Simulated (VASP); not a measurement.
Here is a VASP 6.6.1 calculation.

INCAR

```
ALGO = Normal
EDIFF = 1E-6
ENCUT = 520
GGA = PE
ISIF = 2
ISMEAR = 0
LASPH = True
LCHARG = False
LREAL = False
LWAVE = False
NBANDS = 30
NELM = 100
PREC = Accurate
SIGMA = 0.2
```

The input KPOINTS:

```
k-points
0
Gamma
  8 6 4
```

The input POSCAR:

```
BF
1.0
    3.0939899470      0.0970748968     -0.0296152588
    1.4444745812      4.7092820571     -0.0335242510
    1.1429091276     -0.1250614291      6.8125208085
B F
4 4
Direct
    0.7404872207      0.9744840979      0.0642006300
    0.0462556848      0.3564924038      0.0784557392
    0.9538994176      0.6438570964      0.9214155828
    0.2593203176      0.0252688451      0.9359336659
    0.6910477310      0.9415427422      0.2590540743
    0.9607695661      0.3873560646      0.2699660358
    0.0391647292      0.6126009469      0.7298824069
    0.3090553331      0.0583978029      0.7410918651
```

Potentials or basis: VASP PAW PBE potentials, release 64 (B, F).

Command:

```bash
$ cat potpaw_PBE.64/B/POTCAR potpaw_PBE.64/F/POTCAR > POTCAR
$ mpirun -np 1 vasp_std > vasp.out
```

Task: What does it give for the pressure?

Result: 0.5 GPa.

Task: Estimate the band gap on the k mesh.

Result: Zero (bands 20 and 21 overlap by 0.37 eV).

Task: Predict the largest force.

Result: 0.289 eV/Å.

Forces in eV/Å, atoms in the order of the input:
```
B   -0.012  0.036 -0.263
B    0.001 -0.019 -0.289
B   -0.004  0.003  0.285
B    0.015 -0.029  0.260
F    0.007 -0.038  0.254
F    0.002  0.031  0.284
F    0.000 -0.023 -0.273
F   -0.009  0.038 -0.260
```

The PBE single point behind this (8 atoms in its input) took 7.9 min of wall time on one MPI rank of AMD EPYC 9755. The host was shared with other jobs, which can slow a run.
